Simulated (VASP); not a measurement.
**KRuN under changes of volume**

One of the cells (17.812 Å³/atom); the others are scaled copies at fixed shape and fractional positions:

```
Ru K N
1.0
     2.85992   -1.65643    0.00000
     2.85992    1.65643    0.00000
    -1.90405    0.00000    5.64000
Ru K N
1 1 1
Direct
  0.42294 0.42294 0.54549
  0.92771 0.92771 0.05918
  0.73135 0.73135 0.46833
```

The cell comes from a database or a generator and needn't be the stable form of this composition.

* Program: VASP 6.6.1
* Functional: PBE
* Potentials or basis: VASP PAW PBE potentials, release 64 (Ru_pv, K_sv, N)
* Cutoff: 520 eV
* k mesh: 9 × 9 × 5
* Occupations: fermi-dirac, width 0.05 eV
* Spin: no spin polarisation

| volume (Å³/atom) | energy over the lowest point (meV/atom) | pressure (GPa) | gap on the mesh (eV) | largest force (eV/Å) |
| --- | --- | --- | --- | --- |
| 16.415 | 17.41 | 6.7 | 0.66 | 0.360 |
| 16.764 | 5.79 | 3.9 | 0.63 | 0.176 |
| 17.114 | 0.00 | 1.3 | 0.61 | 0.037 |
| 17.812 | 3.56 | -3.0 | 0.57 | 0.296 |
| 18.161 | ? | ? | ? | ? |
| 18.511 | 23.86 | -6.4 | 0.52 | 0.550 |

Task: What does the run at 18.161 Å³/atom give?

Result: Energy over the lowest point 11.85 meV/atom; pressure -4.8 GPa; gap on the mesh 0.54 eV; largest force 0.428 eV/Å.

Worked out: A Birch-Murnaghan fit of order 3 (a polynomial in V^(-2/3)) to the other rows has its minimum at 17.33 Å³/atom with B0 = V·E''(V) = 111 GPa and B' = 4.6 at fixed shape and positions, which overstates the stiffness. It gives 11.83 meV/atom at 18.161 Å³/atom, against the run's 11.85, and -dE/dV = -4.7 GPa, against -4.8. A straight line through the other rows of the gap, of slope -1.13 eV per unit of ln V, gives 0.54 eV, against the run's 0.54.

Energies are extrapolated to zero smearing.

Caveats: an odd mesh through Γ misses points on the zone boundary, where band edges often lie. Spin-orbit coupling on Ru is left out.

Cost: 6 timed runs behind this (PBE equation of state; inputs of 3 atoms) needed 2.1 to 3.2 min of wall time each (median 2.7 min), on one MPI rank of AMD EPYC 7R43 (Zen 3). Launch command: `mpirun -np 1 vasp_std > vasp.out`. The hosts were shared, so the times are rough.
